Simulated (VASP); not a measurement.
## G0W0 gap of CaF2 (Fluorite) against strain

How does the quasiparticle gap of CaF2 (Fluorite) follow strain, and does the starting functional get the slope right? The cell is of the fluorite type, one of the forms listed for this formula. The start is a cell from a database of measured crystal structures.

Main program and level: VASP 6.6.1; PBE; plane waves and PAW (Ca_sv, F), in the first sound run; inputs show where later runs differ.

## Step 1: The starting structure

Symmetry: Fm-3m, No. 225, cubic system. The conventional cell has a = 5.462 Å, b = 5.462 Å, c = 5.462 Å, α = 90.00°, β = 90.00°, γ = 90.00°. Nearest to Ca lie 8 F at 2.37 Å. F has 4 Ca at 2.37 Å nearest. Farther neighbours and most contacts between anions are not listed.

## Step 2: Relaxation

The atoms are relaxed first inside the given cell, which is kept (ISIF = 2), since band edges depend on the positions.

INCAR

```
SYSTEM = CaF2
PREC = Accurate
ENCUT = 520
EDIFF = 1E-06
NELM = 100
ISMEAR = 0
SIGMA = 0.05
LREAL = .FALSE.
ALGO = Normal
GGA = PE
NBANDS = 18
LWAVE = .FALSE.
LCHARG = .FALSE.
KPAR = 8
IBRION = 2
NSW = 60
ISIF = 2
EDIFFG = -0.01
```

POSCAR

```
CaF2
1.0
    0.0000000000      2.7310000000      2.7310000000
    2.7310000000      0.0000000000      2.7310000000
    2.7310000000      2.7310000000      0.0000000000
Ca F
1 2
Direct
    0.0000000000      0.0000000000      0.0000000000
    0.7500000000      0.7500000000      0.7500000000
    0.2500000000      0.2500000000      0.2500000000
```

KPOINTS

```
Automatic mesh
0
Gamma
7 7 7
0 0 0
```

The projector-augmented-wave data sets are Ca_sv and F (PBE family, release 64).

Launch:

```console
$ mpirun -np 8 vasp_std
```

The program printed:

```text
[banner, memory and clock lines left out]
running    8 mpi-ranks, on    1 nodes
 distrk:  each k-point on    1 cores,    8 groups
 distr:  one band on    1 cores,    1 groups

 POSCAR found type information on POSCAR CaF
 POSCAR found :  2 types and       3 ions
|                                                                             |
|           W    W    AA    RRRRR   N    N  II  N    N   GGGG   !!!           |
|           W    W   A  A   R    R  NN   N  II  NN   N  G    G  !!!           |
|           W    W  A    A  R    R  N N  N  II  N N  N  G       !!!           |
|           W WW W  AAAAAA  RRRRR   N  N N  II  N  N N  G  GGG   !            |
|           WW  WW  A    A  R   R   N   NN  II  N   NN  G    G                |
|           W    W  A    A  R    R  N    N  II  N    N   GGGG   !!!           |
|                                                                             |
|     For optimal performance we recommend to set                             |
|       NCORE = 2 up to number-of-cores-per-socket                            |
|     NCORE specifies how many cores store one orbital (NPAR=cpu/NCORE).      |
|     This setting can greatly improve the performance of VASP for DFT.       |
|     The default, NCORE=1 might be grossly inefficient on modern             |
|     multi-core architectures or massively parallel machines. Do your        |
|     Unfortunately you need to use the default for GW and RPA                |
|     calculations (for HF NCORE is supported but not extensively tested      |
|     yet).                                                                   |
|                                                                             |

 LDA part: xc-table for (Slater+PW92), standard interpolation
 POSCAR, INCAR and KPOINTS ok, starting setup
 FFT: planning ... GRIDC
 FFT: planning ... GRID_SOFT
 FFT: planning ... GRID
 WAVECAR not read
 entering main loop
       N       E                     dE             d eps       ncg     rms          rms(c)
DAV:   1     0.225405871529E+03    0.22541E+03   -0.13987E+04   720   0.137E+03
DAV:   2    -0.732021418617E+01   -0.23273E+03   -0.22733E+03   874   0.365E+02
DAV:   3    -0.182326334015E+02   -0.10912E+02   -0.10879E+02   780   0.846E+01
DAV:   4    -0.186299597416E+02   -0.39733E+00   -0.39702E+00  1168   0.128E+01
DAV:   5    -0.186329785761E+02   -0.30188E-02   -0.30187E-02   808   0.126E+00    0.801E+00
DAV:   6    -0.173033704928E+02    0.13296E+01   -0.60532E+00   748   0.170E+01    0.305E+00
DAV:   7    -0.173056959285E+02   -0.23254E-02   -0.15360E-01   854   0.357E+00    0.169E+00
DAV:   8    -0.173246232092E+02   -0.18927E-01   -0.38075E-02   838   0.214E+00    0.185E-01
DAV:   9    -0.173280775811E+02   -0.34544E-02   -0.76692E-03   884   0.638E-01    0.135E-01
DAV:  10    -0.173288474096E+02   -0.76983E-03   -0.14338E-03   812   0.298E-01    0.181E-02
DAV:  11    -0.173288719232E+02   -0.24514E-04   -0.64261E-05   914   0.656E-02    0.131E-02
DAV:  12    -0.173288768822E+02   -0.49590E-05   -0.15372E-05   912   0.387E-02    0.369E-03
DAV:  13    -0.173288768005E+02    0.81736E-07   -0.44077E-06   908   0.171E-02
   1 F= -.17328877E+02 E0= -.17328877E+02  d E =-.173289E+02
 curvature:   0.00 expect dE= 0.000E+00 dE for cont linesearch  0.000E+00
 trial: gam= 0.00000 g(F)=  0.110E-47 g(S)=  0.000E+00 ort = 0.000E+00 (trialstep = 0.100E+01)
 search vector abs. value=  0.100E-09
 reached required accuracy - stopping structural energy minimisation
```

Run time: 2.6 s. Hardware: 8 MPI ranks of Intel Xeon 6975P-C (Granite Rapids), shared host; peak memory 1.4 GiB; 16 s of CPU time.

The logs omit lines about the potential files and the build; timing stands in the text.

OUTCAR, selected parts (step 2):

```text
ion  position               nearest neighbor table
   1  0.000  0.000  0.000-   2 2.37   2 2.37   2 2.37   2 2.37   3 2.37   3 2.37   3 2.37   3 2.37

  LATTYP: Found a face centered cubic cell.
 ALAT       =     5.4620000000

 Subroutine GETGRP returns: Found 48 space group operations
 (whereof 48 operations were pure point group operations)

The static configuration has the point symmetry O_h .

 Found     20 irreducible k-points:

   k-points           NKPTS =     20   k-points in BZ     NKDIM =     20   number of bands    NBANDS=     18

   dimension x,y,z NGX =    30 NGY =   30 NGZ =   30
   dimension x,y,z NGXF=    60 NGYF=   60 NGZF=   60

   ENCUT  =  520.0 eV  38.22 Ry    6.18 a.u.   7.18  7.18  7.18*2*pi/ulx,y,z

   NELECT =      24.0000    total number of electrons

 k-points in reciprocal lattice and weights: Automatic mesh
   0.00000000  0.00000000  0.00000000       0.003
   0.14285714  0.00000000  0.00000000       0.023
   0.28571429  0.00000000  0.00000000       0.023
   0.42857143  0.00000000  0.00000000       0.023
   0.14285714  0.14285714  0.00000000       0.017
   0.28571429  0.14285714  0.00000000       0.070
   0.42857143  0.14285714  0.00000000       0.070
  -0.42857143  0.14285714  0.00000000       0.070
  -0.28571429  0.14285714  0.00000000       0.070
[...]
-0.42857143  0.42857143  0.14285714       0.070
  -0.28571429  0.42857143  0.14285714       0.070

 average (electrostatic) potential at core
       1 -45.8273       2 -76.8406       3 -76.8406

 E-fermi :  -0.7524

 k-point     1 :       0.0000    0.0000    0.0000
  band No.  band energies     occupation
    ...
      8      -3.0780      2.00000
      9      -3.0780      2.00000
     10      -1.2247      2.00000
     11      -1.2247      2.00000
     12      -1.2247      2.00000
     13       6.3097      0.00000
     14       8.1962      0.00000
     15       8.1962      0.00000
     16      10.2584      0.00000
     17      10.2584      0.00000
    ...

 k-point     2 :       0.1429    0.0000    0.0000
  band No.  band energies     occupation
    ...
      8      -2.9872      2.00000
      9      -2.9144      2.00000
     10      -1.4541      2.00000
     11      -1.3168      2.00000
     12      -1.3168      2.00000
     13       6.8209      0.00000
     14       8.2382      0.00000
     15       8.2382      0.00000
     16      10.0713      0.00000
     17      10.2071      0.00000
    ...

 k-point     3 :       0.2857    0.0000    0.0000
  band No.  band energies     occupation
    ...
      8      -2.7589      2.00000
      9      -2.5556      2.00000
     10      -1.8904      2.00000
     11      -1.5399      2.00000
     12      -1.5399      2.00000
     13       7.8785      0.00000
     14       8.3306      0.00000
     15       8.3306      0.00000
     16       9.8399      0.00000
     17      10.0920      0.00000
    ...

  Total        0.6460102      0.6460102      0.6460102      0.0000000      0.0000000     -0.0000000
  in kB       25.4070867     25.4070867     25.4070867      0.0000000      0.0000000     -0.0000000
  external PRESSURE =      25.4070867 kB  Pullay stress =       0.0000000 kB

  energy-cutoff  :      520.00
  volume of cell :       40.74
      direct lattice vectors                 reciprocal lattice vectors
     0.000000000  2.731000000  2.731000000    -0.183083120  0.183083120  0.183083120
     2.731000000  0.000000000  2.731000000     0.183083120 -0.183083120  0.183083120
     2.731000000  2.731000000  0.000000000     0.183083120  0.183083120 -0.183083120

 POSITION                                       TOTAL-FORCE (eV/Angst)
 -----------------------------------------------------------------------------------
      0.00000      0.00000      0.00000         0.000000      0.000000      0.000000
      4.09650      4.09650      4.09650        -0.000000      0.000000     -0.000000
      1.36550      1.36550      1.36550         0.000000     -0.000000      0.000000
 -----------------------------------------------------------------------------------
    total drift:                                0.000000     -0.000000      0.000000

  FREE ENERGIE OF THE ION-ELECTRON SYSTEM (eV)
  ---------------------------------------------------
  free  energy   TOTEN  =       -17.3288768005 eV

  energy  without entropy=      -17.3288768005  energy(sigma->0) =      -17.32887680

 reached required accuracy - stopping structural energy minimisation

[... 3 further parts left out ...]
```

The run keeps the 48 symmetry operations of its start, so it cannot find a distortion of lower symmetry.

The forces vanish from the start, and no atom moves.

This step gave:

```yaml
free_energy_toten: -17.33 eV
fermi_energy: -0.7524 eV
pressure: 2.541 GPa
```

The forces stay under 1e-4 eV/Å.

## Step 3: Ground state

This step: PBE; plane waves and PAW (Ca_sv_GW, F_GW) (VASP 6.6.1).

The orbitals come from a self-consistent PBE run with a tight EDIFF and a narrow smearing. KPOINTS_OPT adds the bands along a path, which shows whether the mesh holds the band edges.

INCAR

```
SYSTEM = CaF2
PREC = Accurate
ENCUT = 520
EDIFF = 1E-08
NELM = 100
ISMEAR = 0
SIGMA = 0.01
LREAL = .FALSE.
ALGO = Normal
GGA = PE
NBANDS = 18
LORBIT = 11
LWAVE = .TRUE.
LCHARG = .FALSE.
KPAR = 8
```

POSCAR is that of step 2.

KPOINTS

```
Automatic mesh
0
Gamma
6 6 6
0 0 0
```

KPOINTS_OPT

```
Line mode
12
Line-mode
Reciprocal
  0.00000000   0.00000000   0.00000000 GAMMA
  0.50000000   0.00000000   0.50000000 X

  0.50000000   0.00000000   0.50000000 X
  0.50000000   0.25000000   0.75000000 W

  0.50000000   0.25000000   0.75000000 W
  0.37500000   0.37500000   0.75000000 K

  0.37500000   0.37500000   0.75000000 K
  0.00000000   0.00000000   0.00000000 GAMMA

  0.00000000   0.00000000   0.00000000 GAMMA
  0.50000000   0.50000000   0.50000000 L

  0.50000000   0.50000000   0.50000000 L
  0.62500000   0.25000000   0.62500000 U

  0.62500000   0.25000000   0.62500000 U
  0.50000000   0.25000000   0.75000000 W

  0.50000000   0.25000000   0.75000000 W
  0.50000000   0.50000000   0.50000000 L

  0.50000000   0.50000000   0.50000000 L
  0.37500000   0.37500000   0.75000000 K

  0.62500000   0.25000000   0.62500000 U
  0.50000000   0.00000000   0.50000000 X
```

PAW data sets: Ca_sv_GW and F_GW (PBE family, release 64).

Launch:

```console
$ mpirun -np 8 vasp_std
```

The program printed:

```text
[banner, memory and clock lines left out]
running    8 mpi-ranks, on    1 nodes
 distrk:  each k-point on    1 cores,    8 groups
 distr:  one band on    1 cores,    1 groups

 POSCAR found type information on POSCAR CaF
 POSCAR found :  2 types and       3 ions
 [... a notice as in an earlier step ...]

 LDA part: xc-table for (Slater+PW92), standard interpolation
 POSCAR, INCAR and KPOINTS ok, starting setup
 FFT: planning ... GRIDC
 FFT: planning ... GRID_SOFT
 FFT: planning ... GRID
 WAVECAR not read
 entering main loop
       N       E                     dE             d eps       ncg     rms          rms(c)
DAV:   1     0.326990623053E+03    0.32699E+03   -0.12631E+04   576   0.136E+03
DAV:   2     0.102128183844E+01   -0.32597E+03   -0.31233E+03   834   0.504E+02
DAV:   3    -0.249906650302E+02   -0.26012E+02   -0.25816E+02   822   0.164E+02
DAV:   4    -0.255443302972E+02   -0.55367E+00   -0.55207E+00   912   0.243E+01
DAV:   5    -0.255580425710E+02   -0.13712E-01   -0.13710E-01   886   0.312E+00    0.108E+01
DAV:   6    -0.225037000203E+02    0.30543E+01   -0.10567E+01   934   0.269E+01    0.927E+00
DAV:   7    -0.223571989840E+02    0.14650E+00   -0.27875E-01   926   0.520E+00    0.465E+00
DAV:   8    -0.223009292224E+02    0.56270E-01   -0.11853E-01   974   0.400E+00    0.126E+00
DAV:   9    -0.223029449751E+02   -0.20158E-02   -0.90200E-03   936   0.977E-01    0.240E-01
DAV:  10    -0.223034661913E+02   -0.52122E-03   -0.25808E-03   712   0.695E-01    0.422E-02
DAV:  11    -0.223036092462E+02   -0.14305E-03   -0.15057E-04   766   0.145E-01    0.309E-02
DAV:  12    -0.223036140422E+02   -0.47959E-05   -0.15721E-05   706   0.381E-02    0.409E-03
DAV:  13    -0.223036157838E+02   -0.17416E-05   -0.33521E-06   832   0.164E-02    0.245E-03
DAV:  14    -0.223036158055E+02   -0.21697E-07   -0.43715E-07   710   0.666E-03    0.145E-03
DAV:  15    -0.223036158196E+02   -0.14120E-07   -0.13189E-08   726   0.113E-03    0.426E-04
DAV:  16    -0.223036158214E+02   -0.18158E-08   -0.11949E-09   514   0.404E-04
   1 F= -.22303616E+02 E0= -.22303616E+02  d E =-.201384E-24
 Start KPOINTS_OPT (optional k-point list driver)
k-point batch [1-16\120]
       N       E                     dE             ncg
DAV:   1     0.146426709462E+04   -0.80071E+04      576
DAV:   2    -0.318245597746E+04   -0.46467E+04      686
DAV:   3    -0.385718384845E+04   -0.67473E+03      892
DAV:   4    -0.387542856332E+04   -0.18245E+02      840
DAV:   5    -0.387570787825E+04   -0.27931E+00      840
DAV:   6    -0.387571018108E+04   -0.23028E-02      832
DAV:   7    -0.387571020754E+04   -0.26464E-04      844
DAV:   8    -0.387571020784E+04   -0.29494E-06      800
DAV:   9    -0.387571020784E+04   -0.25707E-08      666
[...]
k-point batch [113-120\120]
       N       E                     dE             ncg
DAV:   1     0.807048406650E+04   -0.65817E+04      288
DAV:   2     0.578302699379E+04   -0.22875E+04      364
DAV:   3     0.545267519443E+04   -0.33035E+03      448
DAV:   4     0.544416706596E+04   -0.85081E+01      416
DAV:   5     0.544407656970E+04   -0.90496E-01      440
DAV:   6     0.544407449305E+04   -0.20766E-02      416
DAV:   7     0.544407447065E+04   -0.22399E-04      448
DAV:   8     0.544407447024E+04   -0.40771E-06      384
DAV:   9     0.544407447024E+04   -0.28213E-08      380
 writing wavefunctions
```

Run time: 6.6 s. Hardware: 8 MPI ranks; peak memory 1.4 GiB.

OUTCAR, selected parts (step 3):

```text
The static configuration has the point symmetry O_h .

 Found     16 irreducible k-points:

   k-points           NKPTS =     16   k-points in BZ     NKDIM =     16   number of bands    NBANDS=     18

   NELECT =      24.0000    total number of electrons

 E-fermi :   1.0596

 k-point     1 :       0.0000    0.0000    0.0000
  band No.  band energies     occupation
    ...
      8      -1.1117      2.00000
      9      -1.1117      2.00000
     10       0.7390      2.00000
     11       0.7390      2.00000
     12       0.7390      2.00000
     13       8.2874      0.00000
     14      10.1642      0.00000
     15      10.1642      0.00000
     16      12.2203      0.00000
     17      12.2204      0.00000
    ...

 k-point     2 :       0.1667    0.0000    0.0000
  band No.  band energies     occupation
    ...
      8      -0.9906      2.00000
      9      -0.8969      2.00000
     10       0.4388      2.00000
     11       0.6138      2.00000
     12       0.6138      2.00000
     13       8.9591      0.00000
     14      10.2195      0.00000
     15      10.2195      0.00000
     16      11.9823      0.00000
     17      12.1522      0.00000
    ...

  Total       -0.3047610     -0.3047610     -0.3047610      0.0000000      0.0000000      0.0000000
  in kB      -11.9860156    -11.9860156    -11.9860156      0.0000000      0.0000000      0.0000000
  external PRESSURE =     -11.9860156 kB  Pullay stress =       0.0000000 kB

 POSITION                                       TOTAL-FORCE (eV/Angst)
 -----------------------------------------------------------------------------------
      0.00000      0.00000      0.00000         0.000000      0.000000      0.000000
      4.09650      4.09650      4.09650         0.000000      0.000000      0.000000
      1.36550      1.36550      1.36550        -0.000000     -0.000000     -0.000000
 -----------------------------------------------------------------------------------
    total drift:                                0.000000     -0.000000      0.000000

  FREE ENERGIE OF THE ION-ELECTRON SYSTEM (eV)
  ---------------------------------------------------
  free  energy   TOTEN  =       -22.3036158214 eV

  energy  without entropy=      -22.3036158214  energy(sigma->0) =      -22.30361582

 total charge
# of ion       s       p       d       tot
------------------------------------------
    1        2.128   5.933   0.238   8.299
    2        1.685   4.179   0.000   5.864
    3        1.685   4.179   0.000   5.864
--------------------------------------------------
tot          5.498  14.290   0.238  20.027

[... 6 parts as in an earlier step ...]

[... 6 further parts left out ...]
```

Numbers from this step:

* free energy (TOTEN): -22.30 eV
* Fermi energy: 1.060 eV
* pressure: -1.199 GPa
* least gap on mesh and path: 7.297 eV
* least direct gap on mesh and path: 7.548 eV

The highest empty bands on the path are converged less tightly, to about 0.1 eV. The electronic bands at the labelled points (eV, zero at the valence-band top; v1 is the highest filled band, c1 the lowest empty one):

```
          point     v4     v3     v2     v1    c1    c2     c3     c4
              Γ  -2.10  -0.25  -0.25  -0.25  7.30  9.17   9.17  11.23
0.55 of the way  -1.78  -0.99  -0.26  -0.26  8.58  9.66   9.77  10.38
              X  -1.65  -0.36  -0.36   0.00  8.13  9.52  10.09  10.87
0.45 of the way  -1.51  -0.53  -0.33  -0.03  8.25  9.60   9.96  10.52
              W  -1.04  -1.04  -0.27  -0.09  8.45  9.75   9.94   9.94
0.45 of the way  -1.28  -0.82  -0.32  -0.10  8.42  9.77   9.79  10.17
              K  -1.51  -0.64  -0.44  -0.10  8.38  9.71   9.82  10.34
0.45 of the way  -1.28  -1.23  -0.88  -0.22  8.83  9.30   9.69  10.48
              Γ  -2.10  -0.25  -0.25  -0.25  7.30  9.17   9.17  11.23
0.45 of the way  -1.74  -0.74  -0.47  -0.47  8.42  9.27   9.27  10.88
              L  -1.28  -1.24  -0.84  -0.84  9.39  9.39   9.75  10.73
0.45 of the way  -1.46  -0.82  -0.76  -0.48  8.87  9.51   9.82  10.44
              U  -1.51  -0.64  -0.44  -0.10  8.38  9.71   9.82  10.34
0.45 of the way  -1.33  -0.78  -0.34  -0.10  8.41  9.76   9.79  10.21
              W  -1.04  -1.04  -0.27  -0.09  8.45  9.75   9.94   9.94
0.45 of the way  -1.24  -0.98  -0.43  -0.40  8.68  9.59   9.87  10.26
              L  -1.28  -1.24  -0.84  -0.84  9.39  9.39   9.75  10.73
0.45 of the way  -1.46  -0.82  -0.76  -0.48  8.87  9.51   9.82  10.44
              K  -1.51  -0.64  -0.44  -0.10  8.38  9.71   9.82  10.34
      jump to U  -1.51  -0.64  -0.44  -0.10  8.38  9.71   9.82  10.34
0.45 of the way  -1.61  -0.45  -0.38  -0.03  8.22  9.58   9.99  10.62
              X  -1.65  -0.36  -0.36   0.00  8.13  9.52  10.09  10.87
```

Of the projections kept (Ca, F), the largest for each band there; the rest of the weight can lie on other orbitals:

```
point      v4      v3      v2      v1       c1       c2       c3       c4
    Γ  F 0.91  F 0.99  F 0.99  F 0.99  Ca 0.77  Ca 1.00  Ca 1.00  Ca 0.85
    X  F 0.95  F 0.96  F 0.96  F 1.00  Ca 0.82  Ca 0.95  Ca 1.00  Ca 0.95
    W  F 0.96  F 0.96  F 0.96  F 1.00  Ca 0.81  Ca 0.97  Ca 0.95  Ca 0.95
    K  F 0.96  F 0.95  F 0.97  F 0.99  Ca 0.83  Ca 0.94  Ca 0.97  Ca 0.95
    Γ  F 0.91  F 0.99  F 0.99  F 0.99  Ca 0.77  Ca 1.00  Ca 1.00  Ca 0.85
    L  F 0.91  F 0.97  F 0.98  F 0.98  Ca 0.96  Ca 0.96  Ca 0.92   F 0.84
```

The electronic bands as a text plot (rows in eV, shown from -2.7 to 9.9 only):

```
    9.7 |   +++++++++++++++++++         +++++++++++++++++++++++++
    9.1 |++++               ++++++++++++++++          +++++
    8.6 |    ++      ++++++++++       +     ++++++++++     +++
    8.1 |  ++  ++++++          +     +                        +++
    7.6 |++                     ++ ++
    7.0 |                         +
    6.5 |
    6.0 |
    5.5 |
    4.9 |
    4.4 |
    3.9 |
    3.4 |
    2.8 |
    2.3 |
    1.8 |
    1.2 |
    0.7 |
    0.2 |        ****                                         ***
   -0.3 |******************************     ***********   *******
   -0.9 |  ****     ************     *************************
   -1.4 |   *     **** ********       ************  *************
   -1.9 |*******************************   *************  *******
   -2.4 |      ************                   ******        *****
         Γ       X    W  K        Γ      L     U  W     L   K|U X
```

The cell has a gap of 7.30 eV on mesh and path.

(Part 1 of 4 ends here.)

[Lines on the potential files, build, host, timing and source positions are cut from VASP's logs without a mark.]

[Logs are printed without paths, hosts, clocks, repeated set-up lines and the standing remarks that a program may print on its own settings, such as how far it seeks lower states.]

[Hosts, paths, dates, database ids (printed as entryN), source tags and the programs' standing remarks are cut or masked in the printed files.]

[Pressures printed for these runs are not shown converged in the cutoff: they can be off by several GPa and have the wrong sign.]

[In band tables of VASP the shares of atoms and orbitals are scaled to a sum of 1 inside the atoms' spheres.]
